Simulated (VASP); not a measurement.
A run of VASP 6.6.1:

The input INCAR:

```
SYSTEM = HCl
PREC = Accurate
ENCUT = 520
EDIFF = 1E-6
ISMEAR = 0
SIGMA = 0.05
LREAL = .False.
LASPH = .True.
NELM = 100
ALGO = Normal
ISIF = 2
LWAVE = .False.
LCHARG = .False.
GGA = CA
NBANDS = 11
```

File KPOINTS:

```
regular mesh
0
Gamma
  8 8 8
  0 0 0
```

POSCAR

```
HCl
1.0
   -2.1253690000      2.8741810000      2.1719040000
    2.1253690000     -2.8741810000      2.1719040000
    2.1253690000      2.8741810000     -2.1719040000
H Cl
1 1
Direct
    0.6865240000      0.6865240000      0.0000000000
    0.9814760000      0.9814760000      0.0000000000
```

Potentials or basis: VASP PAW LDA potentials, release 64 (H, Cl).

Launch:

```sh
$ cat potpaw_LDA.64/H/POTCAR potpaw_LDA.64/Cl/POTCAR > POTCAR
$ mpirun -np 1 vasp_std > vasp.out
```

Hardware: 1 thread of Intel(R) Xeon(R) 6975P-C (Granite Rapids), with other jobs on the host.

**Question.** How long does it take, and how much memory?

**Answer.** It took 15 s on 1 thread of Intel(R) Xeon(R) 6975P-C (Granite Rapids), with other jobs on the host, peak memory 0.17 GiB. Counts: scf iterations 12, k points 95.
